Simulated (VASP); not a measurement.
# A few sheets of CdCl2: relaxation and electronic structure, part 2 of 3

Aim: model a few sheets of CdCl2 by a slab and find how far its highest filled level lies below the vacuum.

VASP 6.6.1; PBEsol; plane waves and PAW (Cl, Cd).

So far. Step 2 (Relaxing the slab): The run ended after 7 ionic steps, 0.019 eV below its first step, once the forces on the free atoms met EDIFFG = -0.03.

## (3) Vacuum level and density of states

A static run writes the electrostatic potential without exchange and correlation (LVHAR), which is flat in the vacuum and gives the level to count from. The dipole correction cancels the field that unlike faces would set up across the vacuum.

File INCAR:

```
SYSTEM = CdCl2
PREC = Normal
ENCUT = 300
EDIFF = 1E-06
NELM = 120
ISMEAR = 0
SIGMA = 0.05
LREAL = .FALSE.
ALGO = Fast
GGA = PS
NBANDS = 42
LORBIT = 11
LWAVE = .TRUE.
LCHARG = .TRUE.
IDIPOL = 3
LDIPOL = .TRUE.
DIPOL = 0.5 0.5 0.5
LVHAR = .TRUE.
LVACPOTAV = .TRUE.
LELF = .TRUE.
NEDOS = 1500
```

File POSCAR:

```
CdCl2
1.0
    3.8500000000      0.0000000000      0.0000000000
   -1.9250000000      3.3341978050      0.0000000000
    0.0000000000      0.0000000000     23.7300000000
Cl Cd
4 2
Direct
    0.0000000000      0.0000000000      0.6824942944
    0.6666666670      0.3333333330      0.5632902310
    0.3333333330      0.6666666670      0.4367097690
    0.0000000000      0.0000000000      0.3175057056
    0.3333333330      0.6666666670      0.6227605467
    0.6666666670      0.3333333330      0.3772394533
```

File KPOINTS:

```
Automatic mesh
0
Gamma
9 9 1
0 0 0
```

File KPOINTS_OPT:

```
Line mode
14
Line-mode
Reciprocal
  0.00000000   0.00000000   0.00000000 GAMMA
  0.50000000   0.00000000   0.00000000 M

  0.50000000   0.00000000   0.00000000 M
  0.33333333   0.33333333   0.00000000 K

  0.33333333   0.33333333   0.00000000 K
  0.00000000   0.00000000   0.00000000 GAMMA
```

Potentials, in the order of the species: Cl and Cd (PBE family, release 64).

On the command line:

```bash
$ mpirun -np 2 vasp_std
```

What it wrote:

```text
[banner, memory and clock lines left out]
running    2 mpi-ranks, on    1 nodes
 distrk:  each k-point on    2 cores,    1 groups
 distr:  one band on    1 cores,    2 groups

 POSCAR found type information on POSCAR ClCd
 POSCAR found :  2 types and       6 ions
 [... a notice as in an earlier step ...]

 LDA part: xc-table for (Slater+PW92), standard interpolation
 POSCAR, INCAR and KPOINTS ok, starting setup
 FFT: planning ... GRIDC
 FFT: planning ... GRID_SOFT
 FFT: planning ... GRID
 WAVECAR not read
 entering main loop
       N       E                     dE             d eps       ncg     rms          rms(c)
DAV:   1     0.306011186727E+03    0.30601E+03   -0.16754E+04  1064   0.660E+02
DAV:   2     0.112927555676E+02   -0.29472E+03   -0.28346E+03  1256   0.207E+02
DAV:   3    -0.174277623125E+02   -0.28721E+02   -0.28485E+02  1200   0.610E+01
DAV:   4    -0.179388552300E+02   -0.51109E+00   -0.51053E+00  1232   0.915E+00
DAV:   5    -0.179484088929E+02   -0.95537E-02   -0.95530E-02  1244   0.125E+00    0.120E+01
RMM:   6    -0.169200376541E+02    0.10284E+01   -0.15036E+00  1036   0.456E+00    0.989E+00
RMM:   7    -0.168432750322E+02    0.76763E-01   -0.59095E-01  1137   0.250E+00    0.226E+00
RMM:   8    -0.168167322501E+02    0.26543E-01   -0.70832E-02  1210   0.108E+00    0.580E-01
RMM:   9    -0.168175844103E+02   -0.85216E-03   -0.11163E-02  1283   0.448E-01    0.166E-01
RMM:  10    -0.168176978828E+02   -0.11347E-03   -0.96754E-04  1286   0.147E-01    0.948E-02
RMM:  11    -0.168182363050E+02   -0.53842E-03   -0.65772E-04  1267   0.101E-01    0.404E-02
RMM:  12    -0.168182736191E+02   -0.37314E-04   -0.13971E-04  1294   0.480E-02    0.108E-02
RMM:  13    -0.168184180389E+02   -0.14442E-03   -0.54296E-05  1309   0.278E-02    0.817E-03
RMM:  14    -0.168185247037E+02   -0.10666E-03   -0.35709E-05  1272   0.171E-02    0.508E-03
RMM:  15    -0.168185525871E+02   -0.27883E-04   -0.15892E-05  1179   0.102E-02    0.292E-03
RMM:  16    -0.168185523999E+02    0.18716E-06   -0.27887E-06  1118   0.550E-03
|                                                                             |
|           W    W    AA    RRRRR   N    N  II  N    N   GGGG   !!!           |
|           W    W   A  A   R    R  NN   N  II  NN   N  G    G  !!!           |
|           W    W  A    A  R    R  N N  N  II  N N  N  G       !!!           |
|           W WW W  AAAAAA  RRRRR   N  N N  II  N  N N  G  GGG   !            |
|           WW  WW  A    A  R   R   N   NN  II  N   NN  G    G                |
|           W    W  A    A  R    R  N    N  II  N    N   GGGG   !!!           |
|                                                                             |
|     Did not find any points to average over, which means that no vacuum     |
|     field-free region was found. Please increase the size of  your cell     |
|     in the dimension of the dipole correction to obtain accurate            |
|     workfunction values.                                                    |
|                                                                             |

   1 F= -.16818552E+02 E0= -.16818552E+02  d E =-.656644E-11
 Start KPOINTS_OPT (optional k-point list driver)
k-point batch [1-12\42]
       N       E                     dE             ncg
DAV:   1    -0.187580451123E+04   -0.71268E+04     1112
DAV:   2    -0.537943112592E+04   -0.35036E+04     1328
DAV:   3    -0.571477235614E+04   -0.33534E+03     1222
DAV:   4    -0.572044255167E+04   -0.56702E+01     1192
DAV:   5    -0.572055648120E+04   -0.11393E+00     1264
DAV:   6    -0.572055980414E+04   -0.33229E-02     1232
DAV:   7    -0.572055991977E+04   -0.11562E-03     1272
DAV:   8    -0.572055992420E+04   -0.44321E-05     1240
DAV:   9    -0.572055992435E+04   -0.14785E-06      792
[...]
k-point batch [37-42\42]
       N       E                     dE             ncg
DAV:   1     0.479369707662E+04   -0.16478E+04      560
DAV:   2     0.297982673669E+04   -0.18139E+04      632
DAV:   3     0.279320966931E+04   -0.18662E+03      582
DAV:   4     0.278988318392E+04   -0.33265E+01      624
DAV:   5     0.278981715031E+04   -0.66034E-01      622
DAV:   6     0.278981521567E+04   -0.19346E-02      624
DAV:   7     0.278981514587E+04   -0.69797E-04      616
DAV:   8     0.278981514315E+04   -0.27203E-05      614
DAV:   9     0.278981514306E+04   -0.93342E-07      408
 writing wavefunctions
```

Wall time 41 s (2 MPI ranks of Intel Xeon 6975P-C (Granite Rapids), shared host); peak memory 0.38 GiB.

Parts of OUTCAR (step 3):

```text
The static configuration has the point symmetry D_3d.

 Found     12 irreducible k-points:

   k-points           NKPTS =     12   k-points in BZ     NKDIM =     12   number of bands    NBANDS=     42

   NELECT =      52.0000    total number of electrons

 E-fermi :  -4.0513

 k-point     1 :       0.0000    0.0000    0.0000
  band No.  band energies     occupation
    ...
     22      -4.6350      2.00000
     23      -4.3250      2.00000
     24      -4.3246      2.00000
     25      -4.2745      2.00000
     26      -4.2741      2.00000
     27      -0.5501      0.00000
     28      -0.0109      0.00000
     29       1.8307      0.00000
     30       1.8459      0.00000
     31       3.3780      0.00000
    ...

 k-point     2 :       0.1111   -0.0000    0.0000
  band No.  band energies     occupation
    ...
     22      -4.6645      2.00000
     23      -4.5505      2.00000
     24      -4.4739      2.00000
     25      -4.3424      2.00000
     26      -4.2806      2.00000
     27      -0.1750      0.00000
     28       0.2436      0.00000
     29       2.2322      0.00000
     30       2.2661      0.00000
     31       3.4931      0.00000
    ...

  Total       -0.4640150     -0.4640150     -0.0419029      0.0000000      0.0000000      0.0000000
  in kB       -2.4405786     -2.4405786     -0.2203968      0.0000000      0.0000000      0.0000000
  external PRESSURE =      -1.7005180 kB  Pullay stress =       0.0000000 kB

 POSITION                                       TOTAL-FORCE (eV/Angst)
 -----------------------------------------------------------------------------------
      0.00000      0.00000     16.19559         0.000000      0.000000      0.025316
      1.92500      1.11140     13.36688        -0.000000      0.000000     -0.001951
     -0.00000      2.22280     10.36312         0.000000     -0.000000      0.001951
      0.00000      0.00000      7.53441         0.000000      0.000000     -0.025316
     -0.00000      2.22280     14.77811         0.000000      0.000000      0.021771
      1.92500      1.11140      8.95189         0.000000     -0.000000     -0.021771
 -----------------------------------------------------------------------------------
    total drift:                                0.000000      0.000000      0.000000

  FREE ENERGIE OF THE ION-ELECTRON SYSTEM (eV)
  ---------------------------------------------------
  free  energy   TOTEN  =       -16.8185523999 eV

  energy  without entropy=      -16.8185523999  energy(sigma->0) =      -16.81855240

 vacuum level on the upper side and lower side of the slab         3.659         3.659

[... 8 parts as in an earlier step ...]

[... 6 further parts left out ...]
```

Numbers from this step:

```
electronic cycles                                 : 16
Fermi energy                                      : -4.051 eV
least gap on mesh and path                        : 3.723 eV
least direct gap on mesh and path                 : 3.724 eV
vacuum levels                                     : 3.659, 3.659 eV
ionisation potentials of the upper and lower face : 7.933, 7.933 eV
electron affinities of the upper and lower face   : 4.21, 4.21 eV
```

The electronic bands at the labelled points (eV, zero at the valence-band top; v1 is the highest filled band, c1 the lowest empty one):

| point | v4 | v3 | v2 | v1 | c1 | c2 | c3 | c4 |
| --- | --- | --- | --- | --- | --- | --- | --- | --- |
| Γ | -0.05 | -0.05 | 0.00 | 0.00 | 3.72 | 4.26 | 6.10 | 6.12 |
| 0.46 of the way | -0.59 | -0.15 | -0.10 | -0.01 | 4.81 | 4.94 | 6.95 | 7.27 |
| M | -0.33 | -0.13 | -0.02 | -0.01 | 4.67 | 4.94 | 6.83 | 7.23 |
| 0.46 of the way | -0.35 | -0.33 | -0.17 | -0.05 | 5.00 | 5.20 | 7.42 | 7.81 |
| K | -0.36 | -0.28 | -0.28 | -0.20 | 5.41 | 5.41 | 8.37 | 8.55 |
| 0.46 of the way | -0.48 | -0.34 | -0.27 | -0.01 | 5.15 | 5.17 | 7.70 | 7.84 |
| Γ | -0.05 | -0.05 | 0.00 | 0.00 | 3.72 | 4.26 | 6.10 | 6.12 |

Of the projections kept (Cl, Cd), the largest for each band there; the rest of the weight can lie on other orbitals:

| point | v4 | v3 | v2 | v1 | c1 | c2 | c3 | c4 |
| --- | --- | --- | --- | --- | --- | --- | --- | --- |
| Γ | Cl 0.86 | Cl 0.86 | Cl 0.86 | Cl 0.86 | Cl 0.50 | Cl 0.54 | Cd 0.68 | Cd 0.60 |
| M | Cl 0.88 | Cl 0.87 | Cl 0.89 | Cl 0.87 | Cd 0.66 | Cd 0.62 | Cd 0.54 | Cd 0.53 |
| K | Cl 0.89 | Cl 0.89 | Cl 0.89 | Cl 0.89 | Cd 0.57 | Cd 0.57 | Cd 0.55 | Cl 0.53 |
| Γ | Cl 0.86 | Cl 0.86 | Cl 0.86 | Cl 0.86 | Cl 0.50 | Cl 0.54 | Cd 0.68 | Cd 0.60 |

The density of states has structure finer than the step of the table below, so its rows give means over 1 eV, whole bins alone (the curve runs from -12.0 to 11.7 eV). Peaks (eV: height): total -6.2: 35.1, -6.0: 61.7, 0.0: 21.6, 9.8: 17.1; Cl p -1.9: 5.41, -1.6: 5.22, -1.4: 6.85, 0.0: 14.2; Cd s -3.3: 1.56, 4.1: 0.416, 5.0: 2.39, 5.1: 3.20; Cd p 9.0: 1.24, 9.4: 1.32, 9.8: 2.82, 10.0: 1.37; Cd d -6.2: 30.4, -6.0: 56.3.

Density of states against energy, zero at the valence-band top; means over each step; values in states/eV/cell:

| energy (eV) | total | Cl p | Cd s | Cd p | Cd d |
| --- | --- | --- | --- | --- | --- |
| -7 | 0.00235 | 1.1e-4 | 0 | 0 | 0.00201 |
| -6 | 19.9 | 0.460 | 0.0133 | 0.00788 | 17.9 |
| -5 | 0 | 0 | 0 | 0 | 0 |
| -4 | 2.3e-4 | 8.3e-5 | 3.6e-5 | 0 | 0 |
| -3 | 4.59 | 1.83 | 0.604 | 0.0331 | 0.191 |
| -2 | 5.12 | 2.70 | 0.00913 | 0.226 | 0.169 |
| -1 | 6.45 | 3.92 | 0.00648 | 0.179 | 0.146 |
| 0 | 7.87 | 5.03 | 0.00180 | 0.0121 | 0.616 |
| 1 | 0 | 0 | 0 | 0 | 0 |
| 2 | 0 | 0 | 0 | 0 | 0 |
| 3 | 0 | 0 | 0 | 0 | 0 |
| 4 | 0.239 | 0.0471 | 0.0633 | 1.6e-4 | 0.00114 |
| 5 | 3.76 | 0.965 | 1.32 | 0.00298 | 0.0138 |
| 6 | 0.132 | 0.00520 | 0.00201 | 0.0200 | 2.1e-4 |
| 7 | 2.13 | 0.115 | 0.00536 | 0.312 | 0.00401 |
| 8 | 3.56 | 0.277 | 0.0282 | 0.401 | 0.0108 |
| 9 | 5.93 | 0.443 | 0.0140 | 0.706 | 0.0742 |
| 10 | 8.79 | 0.770 | 0.0157 | 0.890 | 0.172 |
| 11 | 6.26 | 0.450 | 0.0264 | 0.171 | 0.135 |

Zero at the Fermi level. Table of planar average of the electrostatic potential by height:

| height (Å) | planar average of the electrostatic potential (eV) |
| --- | --- |
| 0 | 7.71 |
| 1 | 7.71 |
| 2 | 7.71 |
| 3 | 7.71 |
| 4 | 7.72 |
| 5 | 7.71 |
| 6 | 7.51 |
| 7 | 1.12 |
| 8 | -3.18 |
| 9 | -0.326 |
| 10 | -4.40 |
| 11 | 3.01 |
| 12 | 7.24 |
| 13 | -2.10 |
| 14 | -1.36 |
| 15 | -0.224 |
| 16 | -5.80 |
| 17 | 5.29 |
| 18 | 7.64 |
| 19 | 7.71 |
| 20 | 7.72 |
| 21 | 7.71 |
| 22 | 7.71 |
| 23 | 7.71 |

Density of states in the PAW spheres, an atom over height of the layer and energy from the Fermi level.

Ten even steps from '0' (0.00 states/eV) to '9' (2.58 states/eV), each cell a mean:
```
000000
000000
000000
829928
717717
403304
303303
404404
404404
303303
203302
101101
202202
101101
111111
222222
111111
000000
000000
000000
000000
000000
```
Columns: height of the layer (Å) from 7.5 to 16.2 (not evenly spaced); rows upwards: energy from the Fermi level (eV) from -4.9 to 0.5.

Electrostatic potential energy in the ca plane at fractional y = 0.333, with atoms of Cl and Cd within 0.2 Å of it. With pseudopotentials it is smooth inside the atoms' cores, unlike the true potential.

Ten even steps from '0' (-22 eV) to '9' (4 eV), each cell a mean:
```
99999999999999999999886545788999998767788888
99999999999999999999864323478999996100488899
99999999999999999999853222368999982000178999
99999999999999999999853222368999982000078999
99999999999999999999863223478999985000488999
99999999999999999999886444688999998656788889
99999999999999999999888777888999999988877788
99999999999999999998888888888899999998766677
99999999999999999998888888888899999998766677
99999999999999999998888878888999999988877778
```
Columns run along c (16.0 Å, from fractional 0.01 to 0.68 of the cell; values clipped at the 3rd and 97th percentile), rows up along a (3.9 Å). Atoms in or near the plane, at fractional coordinates: Cl at (0.56, 0.67), Cd at (0.38, 0.67).

ELF in the ca plane at fractional y = 0.333, with atoms of Cl and Cd within 0.2 Å of it. It is the smooth field of the valence electrons, not physical close to the nuclei.

Ten even steps from '0' (0.00) to '9' (0.88), each cell a mean:
```
00000000000000000243321222123320038998731012
00000000000000000111112211211100179999973000
00000000000000000000012000220000289966985100
00000000000000000200012000221000389966985100
00000000000000000111112111211100269999973000
00000000000000000223321222123441047898741112
00000000000000001356652111356542003554211124
00000000000000013568875212478875311111111125
00000000000000014568875211478764101211111125
00000000000000003456763111256652003554211124
```
Columns run along c (16.0 Å, from fractional 0.01 to 0.68 of the cell), rows up along a (3.9 Å). Atoms in or near the plane, at fractional coordinates: Cl at (0.56, 0.67), Cd at (0.38, 0.67).

Valence density in the ca plane at fractional y = 0.333, with atoms of Cl and Cd within 0.2 Å of it. It is the smooth field of the valence electrons, not physical close to the nuclei.

Values in e/Å³, 6 rows by 16 columns, each cell a mean:
```
0.0 0.0 0.0 0.0 0.0 0.0 0.0 0.1 0.9 0.6 0.1 0.0 0.3 0.8 0.2 0.1
0.0 0.0 0.0 0.0 0.0 0.0 0.0 0.2 4.6 2.9 0.1 0.0 0.9 1.3 0.4 0.0
0.0 0.0 0.0 0.0 0.0 0.0 0.0 0.1 3.4 2.1 0.1 0.0 0.8 1.4 0.3 0.0
0.0 0.0 0.0 0.0 0.0 0.0 0.0 0.1 0.4 0.3 0.1 0.0 0.2 0.5 0.2 0.1
0.0 0.0 0.0 0.0 0.0 0.0 0.1 0.3 0.1 0.2 0.3 0.0 0.0 0.1 0.2 0.3
0.0 0.0 0.0 0.0 0.0 0.0 0.1 0.3 0.1 0.2 0.2 0.0 0.0 0.1 0.2 0.3
```
Columns run along c (16.0 Å, from fractional 0.01 to 0.68 of the cell), rows up along a (3.9 Å). Atoms in or near the plane, at fractional coordinates: Cl at (0.56, 0.67), Cd at (0.38, 0.67).

The map of layer states is cut here 0.5 eV above the Fermi level, so it leaves out the states above that, and it starts at -5 eV, leaving out a taller peak below that would set the scale.

The vacuum level lies 7.93 eV above the highest filled level at the upper face; both faces agree, as the slab has next to no dipole.

The program found no field-free point at its default tolerance, but its printed level agrees with the flat part of the planar average.

## (4) Tunnelling image, filled states within 1 eV

A partial density over this window, at constant height above the top atom, is the Tersoff-Hamann picture of a tunnelling image.

File INCAR:

```
SYSTEM = CdCl2
PREC = Normal
ENCUT = 300
EDIFF = 1E-05
NELM = 120
ISMEAR = 0
SIGMA = 0.05
LREAL = .FALSE.
ALGO = Fast
GGA = PS
NBANDS = 42
LWAVE = .FALSE.
LCHARG = .FALSE.
ISTART = 1
LPARD = .TRUE.
NBMOD = -2
EINT = -5.274 -4.254
LSEPB = .FALSE.
LSEPK = .FALSE.
```

POSCAR is that of step 3.

KPOINTS is that of step 3.

The WAVECAR or CHGCAR of an earlier step is read.

On the command line:

```bash
$ mpirun -np 2 vasp_std
```

What it wrote:

```text
[banner, memory and clock lines left out]
running    2 mpi-ranks, on    1 nodes
 distrk:  each k-point on    2 cores,    1 groups
 distr:  one band on    1 cores,    2 groups

 POSCAR found type information on POSCAR ClCd
 POSCAR found :  2 types and       6 ions
|                                                                             |
|               ----> ADVICE to this user running VASP <----                  |
|                                                                             |
|     You enforced a specific xc type in the INCAR file but a different       |
|     [... a line on the potential file left out ...]
|     I HOPE YOU KNOW WHAT YOU ARE DOING!                                     |
|                                                                             |

 LDA part: xc-table for (Slater+PW92), standard interpolation
 found WAVECAR, reading the header
 POSCAR, INCAR and KPOINTS ok, starting setup
 FFT: planning ... GRIDC
 FFT: planning ... GRID_SOFT
 FFT: planning ... GRID
 reading WAVECAR
 the WAVECAR file was read successfully
Calculating partial charge density.
NDMOD =  -2
Energy range energy from INCAR:   -5.274  -4.254
No KPOINTS given: use all of them.

*****************************************************
* Parameters from pardens
*****************************************************

NBMOD is set to  -2
Selected energy range (EINT)   -5.2740  -4.2540
Selected all k-points to calculate charge density.
k-point no.    1; bands inside the range   10
  17  18  19  20  21  22  23  24  25  26
k-point no.    2; bands inside the range    9
  18  19  20  21  22  23  24  25  26
k-point no.    3; bands inside the range    7
  20  21  22  23  24  25  26
k-point no.    4; bands inside the range    5
  22  23  24  25  26
k-point no.    5; bands inside the range    4
  23  24  25  26
k-point no.    6; bands inside the range    6
  21  22  23  24  25  26
k-point no.    7; bands inside the range    6
  21  22  23  24  25  26
k-point no.    8; bands inside the range    4
  23  24  25  26
k-point no.    9; bands inside the range    4
  23  24  25  26
k-point no.   10; bands inside the range    4
  23  24  25  26
k-point no.   11; bands inside the range    4
  23  24  25  26
k-point no.   12; bands inside the range    4
  23  24  25  26
Finished calculating partial charge density.
VASP will stop now.
```

Wall time 1.6 s (2 MPI ranks).

OUTCAR, selected parts (step 4):

```text
The static configuration has the point symmetry D_3d.

 Found     12 irreducible k-points:

   NELECT =      52.0000    total number of electrons

[... 8 parts as in an earlier step ...]
```

Local density of states in the window along a and b. Constant height, 2.5 Å above the top atom.

Values in units of 1e-4 e/Å³, 12 rows by 16 columns, each cell a mean:
```
8.2 7.4 6.3 4.9 3.7 2.5 1.8 1.4 1.6 2.0 3.0 4.1 5.6 6.8 7.8 8.2
6.8 6.0 4.8 3.6 2.6 1.8 1.4 1.4 1.7 2.3 3.3 4.5 5.7 6.7 7.3 7.4
5.1 4.2 3.3 2.4 1.8 1.4 1.3 1.4 1.8 2.4 3.3 4.3 5.1 5.7 6.0 5.8
3.3 2.7 2.0 1.6 1.4 1.3 1.3 1.4 1.7 2.3 2.9 3.5 4.0 4.3 4.2 3.8
2.0 1.7 1.5 1.4 1.3 1.3 1.3 1.4 1.6 1.9 2.3 2.7 2.8 2.9 2.7 2.5
1.6 1.5 1.5 1.5 1.5 1.5 1.5 1.5 1.5 1.6 1.7 1.9 1.9 1.9 1.8 1.7
1.8 2.0 2.1 2.2 2.2 2.0 1.8 1.6 1.5 1.4 1.4 1.4 1.5 1.4 1.5 1.5
2.6 3.1 3.3 3.4 3.1 2.8 2.3 1.9 1.5 1.4 1.4 1.4 1.4 1.5 1.8 2.3
4.3 4.7 4.9 4.7 4.2 3.5 2.7 2.1 1.6 1.4 1.4 1.4 1.7 2.1 2.8 3.6
6.2 6.5 6.4 5.8 5.0 3.9 2.9 2.1 1.6 1.4 1.5 1.8 2.4 3.3 4.4 5.4
7.6 7.8 7.2 6.3 5.1 3.8 2.7 1.9 1.5 1.5 1.8 2.5 3.5 4.8 6.0 7.1
8.4 8.1 7.3 6.0 4.6 3.3 2.3 1.7 1.5 1.7 2.4 3.4 4.7 6.1 7.3 8.2
```
Columns: along a (fractional) from 0 to 0.969; rows upwards: along b (fractional) from 0 to 0.969.

[end of part 2 of 3]

[Lines on the potential files, build, host, timing and source positions are cut from VASP's logs without a mark.]

[Logs are printed without paths, hosts, clocks, repeated set-up lines and the standing remarks that a program may print on its own settings, such as how far it seeks lower states.]

[Hosts, paths, dates, database ids (printed as entryN), source tags and the programs' standing remarks are cut or masked in the printed files.]

[Runs that stopped without an error message from VASP are left out.]

[In band tables of VASP the shares of atoms and orbitals are scaled to a sum of 1 inside the atoms' spheres.]
